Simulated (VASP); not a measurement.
# Ta3N5 (P-1) in VASP: single point with PBEsol

Aim: the single point of Ta3N5 with PBEsol.

All numbers are computed with VASP 6.6.1; they aren't measurements. Logs are shortened: lines on timing, memory, paths and dates and some standing lists are left out, and cuts for length are marked.

### Step 1. The cell of the first run

The typed cell holds 32 atoms: a = 5.462 Å, b = 10.924 Å, c = 10.235 Å, α = 90.00°, β = 90.00°, γ = 138.42°.

### Step 2. Single point, PBEsol

INCAR reads:

```
ALGO = Normal
EDIFF = 1E-6
ENCUT = 600
GGA = PS
GGA_COMPAT = F
ISIF = 2
ISMEAR = -1
LASPH = T
LCHARG = F
LREAL = Auto
LWAVE = F
NBANDS = 138
NELM = 120
PREC = Accurate
SIGMA = 0.01
```

KPOINTS reads:

```
Automatic mesh
0
Gamma
  1 1 1
  0.25 0.25 0.25
```

POSCAR reads:

```
Ta3N5
1.0
    1.9387053200     -5.1062032500      0.0000000000
    3.8774106500     10.2124065000      0.0000000000
    0.0000000000      0.0000000000     10.2351147900
Ta N
12 20
Direct
    0.1914408598      0.3969169083      0.2499469657
    0.8680591299      0.0674503828      0.4392954260
    0.1319408701      0.4325496172      0.5607045740
    0.1305487349      0.4319200064      0.9394868687
    0.8085591402      0.1030830917      0.7500530343
    0.8694512651      0.0680799936      0.0605131313
    0.1914408598      0.8969169083      0.2499469657
    0.8680591299      0.5674503828      0.4392954260
    0.1319408701      0.9325496172      0.5607045740
    0.1305487349      0.9319200064      0.9394868687
    0.8085591402      0.6030830917      0.7500530343
    0.8694512651      0.5680799936      0.0605131313
    0.0428741106      0.4739625291      0.3802225100
    0.6933520002      0.1542164957      0.5726993776
    0.3066479998      0.3457835043      0.4273006224
    0.6918396317      0.1535143322      0.9271754243
    0.2357329248      0.3842184977      0.7499958203
    0.3081603683      0.3464856678      0.0728245757
    0.0437256789      0.4746995119      0.1202571678
    0.9562743211      0.0253004881      0.8797428322
    0.7642670752      0.1157815023      0.2500041797
    0.9571258894      0.0260374709      0.6197774900
    0.0428741106      0.9739625291      0.3802225100
    0.6933520002      0.6542164957      0.5726993776
    0.3066479998      0.8457835043      0.4273006224
    0.6918396317      0.6535143322      0.9271754243
    0.2357329248      0.8842184977      0.7499958203
    0.3081603683      0.8464856678      0.0728245757
    0.0437256789      0.9746995119      0.1202571678
    0.9562743211      0.5253004881      0.8797428322
    0.7642670752      0.6157815023      0.2500041797
    0.9571258894      0.5260374709      0.6197774900
```

Potentials or basis: VASP PAW PBE potentials, release 64 (Ta_pv, N).

Command:

```console
$ cat potpaw_PBE.64/Ta_pv/POTCAR potpaw_PBE.64/N/POTCAR > POTCAR
$ mpirun -np 1 vasp_std > vasp.out
```

OUTCAR:

```text
EDIFF = 1E-6
   ENCUT = 600
   GGA = PS
   ISIF = 2
   ISMEAR = -1
   LASPH = T
   LREAL = Auto
   NELM = 120
   PREC = Accurate

 ion  position               nearest neighbor table
   1  0.191  0.397  0.250-  21 2.04  19 2.04  13 2.04  31 2.08  18 2.13  15 2.13   6 3.21   2 3.21
                             4 3.25   3 3.25   8 3.25  12 3.26
   2  0.868  0.067  0.439-  23 1.94  15 2.03  25 2.04  22 2.05  21 2.19  14 2.24   9 3.00   1 3.21
                             5 3.25   7 3.25   3 3.31   9 3.32
   3  0.132  0.433  0.561-  32 1.94  14 2.03  24 2.04  13 2.05  17 2.19  15 2.24   8 3.00   5 3.21
                             1 3.25  11 3.25   2 3.31   8 3.32
   4  0.131  0.432  0.939-  30 1.94  16 2.03  26 2.04  19 2.05  17 2.19  18 2.24  12 2.99   5 3.21
                             1 3.25  11 3.26   6 3.30  12 3.32
   5  0.809  0.103  0.750-  17 2.04  20 2.04  22 2.04  27 2.08  16 2.13  14 2.13   4 3.21   3 3.21
                             6 3.25   2 3.25   9 3.25  10 3.26
   6  0.869  0.068  0.061-  29 1.94  18 2.03  28 2.04  20 2.05  21 2.19  16 2.24  10 2.99   1 3.21
                             5 3.25   7 3.26   4 3.30  10 3.32
   7  0.191  0.897  0.250-  31 2.04  29 2.04  23 2.04  21 2.08  28 2.13  25 2.13  12 3.21   8 3.21
                            10 3.25   9 3.25   2 3.25   6 3.26
   8  0.868  0.567  0.439-  13 1.94  25 2.03  15 2.04  32 2.05  31 2.19  24 2.24   3 3.00   7 3.21
                            11 3.25   1 3.25   9 3.31   3 3.32
   9  0.132  0.933  0.561-  22 1.94  24 2.03  14 2.04  23 2.05  27 2.19  25 2.24   2 3.00  11 3.21
[... 13 lines left out ...]
  19  0.044  0.475  0.120-  12 1.94   1 2.04   4 2.05
  20  0.956  0.025  0.880-  10 1.94   5 2.04   6 2.05
  21  0.764  0.116  0.250-   1 2.04   7 2.08   2 2.19   6 2.19
  22  0.957  0.026  0.620-   9 1.94   5 2.04   2 2.05
  23  0.043  0.974  0.380-   2 1.94   7 2.04   9 2.05
  24  0.693  0.654  0.573-   9 2.03   3 2.04  11 2.13   8 2.24
  25  0.307  0.846  0.427-   8 2.03   2 2.04   7 2.13   9 2.24
  26  0.692  0.654  0.927-  10 2.03   4 2.04  11 2.13  12 2.24
  27  0.236  0.884  0.750-  11 2.04   5 2.08   9 2.19  10 2.19
  28  0.308  0.846  0.073-  12 2.03   6 2.04   7 2.13  10 2.24
  29  0.044  0.975  0.120-   6 1.94   7 2.04  10 2.05
  30  0.956  0.525  0.880-   4 1.94  11 2.04  12 2.05
  31  0.764  0.616  0.250-   7 2.04   1 2.08   8 2.19  12 2.19
  32  0.957  0.526  0.620-   3 1.94  11 2.04   8 2.05

  LATTYP: Found a simple monoclinic cell.
 ALAT       =     5.4618577378
 B/A-ratio  =     1.8739255545
 C/A-ratio  =     1.4170164758
 COS(beta)  =    -0.3500539079

  Lattice vectors:

 A1 = (   1.9387053200,  -5.1062032500,   0.0000000000)
 A2 = (   0.0000000000,   0.0000000000, -10.2351147900)
 A3 = (   5.8161159700,   5.1062032500,   0.0000000000)

Analysis of symmetry for initial positions (statically):
=====================================================================
 Subroutine PRICEL returns following result:

  LATTYP: Found a base centered orthorhombic cell.
 ALAT       =     3.8774106450
 B/A-ratio  =     2.6338212366
 C/A-ratio  =     2.6396777971

  Lattice vectors:

 A1 = (   1.9387053200,  -5.1062032500,   0.0000000000)
 A2 = (   1.9387053250,   5.1062032500,   0.0000000000)
 A3 = (   0.0000000000,   0.0000000000,  10.2351147900)

   2 primitive cells build up your supercell.

 Routine SETGRP: Setting up the symmetry group for a
 simple monoclinic supercell.

 Subroutine GETGRP returns: Found  2 space group operations
 (whereof  2 operations were pure point group operations)
 out of a pool of  4 trial point group operations.

The static configuration has the point symmetry S_2 .

Analysis of symmetry for dynamics (positions and initial velocities):
=====================================================================
 Subroutine PRICEL returns following result:

  LATTYP: Found a base centered orthorhombic cell.
 ALAT       =     3.8774106450
 B/A-ratio  =     2.6338212366
 C/A-ratio  =     2.6396777971

  Lattice vectors:

 A1 = (   1.9387053200,  -5.1062032500,   0.0000000000)
 A2 = (   1.9387053250,   5.1062032500,   0.0000000000)
 A3 = (   0.0000000000,   0.0000000000,  10.2351147900)

   2 primitive cells build up your supercell.

 Routine SETGRP: Setting up the symmetry group for a
 simple monoclinic supercell.

 Subroutine GETGRP returns: Found  2 space group operations
 (whereof  2 operations were pure point group operations)
[... 60 lines left out ...]

 KPOINTS: Automatic mesh

Automatic generation of k-mesh.
 Grid dimensions read from file:
 generate k-points for:    1    1    1

 Generating k-lattice:

  Cartesian coordinates                     Fractional coordinates (reciprocal lattice)
     0.257904074 -0.097920113  0.000000000     1.000000000  0.000000000  0.000000000
     0.128952037  0.048960057  0.000000000     0.000000000  1.000000000  0.000000000
     0.000000000  0.000000000  0.097702861     0.000000000  0.000000000  1.000000000

  Length of vectors
     0.275867468  0.137933734  0.097702861

  Shift w.r.t. Gamma in fractional coordinates (k-lattice)
     0.250000000  0.250000000  0.250000000

 Subroutine IBZKPT returns following result:
 ===========================================

 Found      2 irreducible k-points:

 Following reciprocal coordinates:
            Coordinates               Weight
  0.250000  0.250000  0.250000      2.000000
 -0.250000 -0.250000  0.250000      2.000000
   k-points           NKPTS =      2   k-points in BZ     NKDIM =      2   number of bands    NBANDS=    138
   number of dos      NEDOS =    301   number of ions     NIONS =     32
   total plane-waves  NPLWV = 362880
   dimension x,y,z NGX =    48 NGY =   90 NGZ =   84
   dimension x,y,z NGXF=    96 NGYF=  180 NGZF=  168
   ions per type =              12  20
   NGX,Y,Z   is equivalent  to a cutoff of  14.61, 13.70, 13.64 a.u.
   NGXF,Y,Z  is equivalent  to a cutoff of  29.22, 27.39, 27.29 a.u.
 SYSTEM =  unknown system
   PREC   = accura    normal or accurate (medium, high low for compatibility)
   ISTART =      0    job   : 0-new  1-cont  2-samecut
   ICHARG =      2    charge: 1-file 2-atom 10-const
   ISPIN  =      1    spin polarized calculation?
   LNONCOLLINEAR =      F non collinear calculations
   LSORBIT =      F    spin-orbit coupling
   LASPH  =      T    aspherical Exc in radial PAW
   ENCUT  =  600.0 eV  44.10 Ry    6.64 a.u.  10.91 21.82 20.44*2*pi/ulx,y,z
   NELM   =    120;   NELMIN=  2; NELMDL= -5     # of ELM steps
   EDIFF  = 0.1E-05   stopping-criterion for ELM
   LREAL  =      T    real-space projection
   EDIFFG = 0.1E-04   stopping-criterion for IOM
   NSW    =      0    number of steps for IOM
   IBRION =     -1    ionic relax: 0-MD 1-quasi-New 2-CG
   NFREE  =      0    steps in history (QN), initial steepest desc. (CG)
   ISIF   =      2    stress and relaxation
   ISYM   =      2    0-nonsym 1-usesym 2-fastsym
   POTIM  = 0.5000    time-step for ionic-motion
   TEBEG  =    0.0;   TEEND  =   0.0 temperature during run
   PSTRESS=    0.0 pullay stress
   NELECT =     232.0000    total number of electrons
   NUPDOWN=      -1.0000    fix difference up-down
   EMIN   =  10.00;   EMAX   =-10.00  energy-range for DOS
   EFERMI =   0.00;   METHOD = LEGACY
   ISMEAR =    -1;   SIGMA  =   0.01  broadening in eV -4-tet -1-fermi 0-gaus
   EFERMI_NEDOS =   21; number of points for ismear=-14 and -15
   IALGO  =     38    algorithm
   IMIX   =      4    mixing-type and parameters
     AMIX     =   0.40;   BMIX     =  1.00
     AMIX_MAG =   1.60;   BMIX_MAG =  1.00
  volume/ion in A,a.u.               =      12.67        85.47
  Fermi-wavevector in a.u.,A,eV,Ry     =   1.359304  2.568712 25.139588  1.847708
  Thomas-Fermi vector in A             =   2.486063
   LORBIT       =      0    0 simple, 1 ext, 2 COOP (PROOUT), +10 PAW based schemes
   GGA     = PS    functional components
   LHFCALC =     F    Hartree Fock is set to
   AEXX    =    0.0000 exact exchange contribution
   IVDW    =     0    specifies the selected vdW correction
   LEPSILON=     F    determine dielectric tensor
   LRPA    =     F    only Hartree local field effects (RPA)
 non-spin polarized calculation
  energy-cutoff  :      600.00
  volume of cell :      405.29
 maximum number of plane-waves:     13515
 NGX is ok and might be reduce to    48
   NGX = 21   NGY = 43   NGZ = 41

 number of electron     232.0000004 magnetization

 Free energy of the ion-electron system (eV)
  ---------------------------------------------------
  ext. energy  EPLUGINS =         0.00000000
  ---------------------------------------------------
  free energy    TOTEN  =      -359.12571843 eV

  energy without entropy =     -359.12571843  energy(sigma->0) =     -359.12571843

 E-fermi :   3.8692     XC(G=0): -11.4678

 val. band max:        3.6026772276   @ k =  -0.2500  -0.2500   0.2500
 cond. band min:       5.7295437885   @ k =  -0.2500  -0.2500   0.2500
 fundamental gap:      2.1268665608
 Fermi energy:         3.8692445553

 k-point     1 :       0.2500    0.2500    0.2500
  band No.  band energies     occupation
      1     -30.9831      2.00000
      2     -30.9755      2.00000
      3     -30.9350      2.00000
      4     -30.9276      2.00000
      5     -30.9196      2.00000
      6     -30.9106      2.00000
[... 120 lines left out ...]
    127       6.9175      0.00000
    128       6.9830      0.00000

 k-point     2 :      -0.2500   -0.2500    0.2500
  band No.  band energies     occupation
      1     -30.9830      2.00000
      2     -30.9746      2.00000
      3     -30.9366      2.00000
      4     -30.9304      2.00000
      5     -30.9177      2.00000
      6     -30.9096      2.00000
[... 120 lines left out ...]
    127       6.9168      0.00000
    128       6.9933      0.00000
 [bands above 128 left out]

------------------------ aborting loop because EDIFF is reached ----------------------------------------

  FORCE on cell =-STRESS in cart. coord.  units (eV):
  Direction    XX          YY          ZZ          XY          YZ          ZX
  --------------------------------------------------------------------------------------
  -------------------------------------------------------------------------------------
  Total       -1.2811011      4.4411228      1.6774665      1.0391056     -0.2279321      0.0211861
  in kB       -5.0644393     17.5566137      6.6313481      4.1077847     -0.9010594      0.0837526
  external PRESSURE =       6.3745075 kB  Pullay stress =       0.0000000 kB

 VOLUME and BASIS-vectors are now :
 -----------------------------------------------------------------------------
  energy-cutoff  :      600.00
  volume of cell :      405.29
      direct lattice vectors                 reciprocal lattice vectors
     1.938705320 -5.106203250  0.000000000     0.257904074 -0.097920113  0.000000000
     3.877410650 10.212406500  0.000000000     0.128952037  0.048960057  0.000000000
     0.000000000  0.000000000 10.235114790     0.000000000  0.000000000  0.097702861

 POSITION                                       TOTAL-FORCE (eV/Angst)
 -----------------------------------------------------------------------------------
      1.91016      3.07594      2.55824         0.009009      0.005957      0.049994
      1.94444     -3.74366      4.49624         0.015066      0.035802     -0.001096
      1.93297      3.74366      5.73888        -0.015066     -0.035802      0.001096
      1.92783      3.74433      9.61576        -0.000285     -0.068176     -0.022345
      1.96725     -3.07594      7.67688        -0.009009     -0.005957     -0.049994
      1.94958     -3.74433      0.61936         0.000285      0.068176      0.022345
[... 24 lines left out ...]
      3.86933      2.38611      2.55882        -0.020425     -0.004177     -0.024209
      3.89525      0.48483      6.34349         0.014684      0.024617      0.106103
 -----------------------------------------------------------------------------------
    total drift:                               -0.000000      0.000000      0.000000

  FREE ENERGIE OF THE ION-ELECTRON SYSTEM (eV)
  ---------------------------------------------------
  free  energy   TOTEN  =      -359.1257184308 eV

  energy  without entropy=     -359.1257184308  energy(sigma->0) =     -359.12571843
```

It took 7.8 min on 1 thread of Intel Xeon Platinum 8488C (Sapphire Rapids), shared host; peak memory 0.75 GiB.

What came out:

```
Free energy            : -359.1257 eV
Pressure               : 0.6 GPa
Largest force          : 0.110 eV/Å
Band gap on the k mesh : 2.13 eV
```

Forces on the atoms (eV/Å):
```
Ta   0.009  0.006  0.050
Ta   0.015  0.036 -0.001
Ta  -0.015 -0.036  0.001
Ta   0.000 -0.068 -0.022
Ta  -0.009 -0.006 -0.050
Ta   0.000  0.068  0.022
Ta   0.009  0.006  0.050
Ta   0.015  0.036 -0.001
Ta  -0.015 -0.036  0.001
Ta   0.000 -0.068 -0.022
Ta  -0.009 -0.006 -0.050
Ta   0.000  0.068  0.022
N   -0.015 -0.025 -0.106
N   -0.052  0.028  0.003
N    0.052 -0.028 -0.003
N    0.042  0.023  0.033
N    0.020  0.004  0.024
N   -0.042 -0.023 -0.033
N   -0.022 -0.053  0.022
N    0.022  0.053 -0.022
N   -0.020 -0.004 -0.024
N    0.015  0.025  0.106
N   -0.015 -0.025 -0.106
N   -0.052  0.028  0.003
N    0.052 -0.028 -0.003
N    0.042  0.023  0.033
N    0.020  0.004  0.024
N   -0.042 -0.023 -0.033
N   -0.022 -0.053  0.022
N    0.022  0.053 -0.022
N   -0.020 -0.004 -0.024
N    0.015  0.025  0.106
```

Levels at points of the mesh, in eV from the valence-band top:
| k point | band 114 | band 115 | band 116 | band 117 | band 118 | band 119 |
| --- | --- | --- | --- | --- | --- | --- |
| (0.25, 0.25, 0.25) | -0.45 | -0.23 | 0.00 | 2.13 | 2.15 | 2.39 |

Caveat: the k points lie up to 1.23 Å⁻¹ apart; the PAW data sets were made with another functional, which shifts forces and pressure a little; spin-orbit coupling is left out, which moves the levels of the heavy elements; a shifted mesh leaves out Γ, where band edges can lie. A k mesh can miss the band edges.
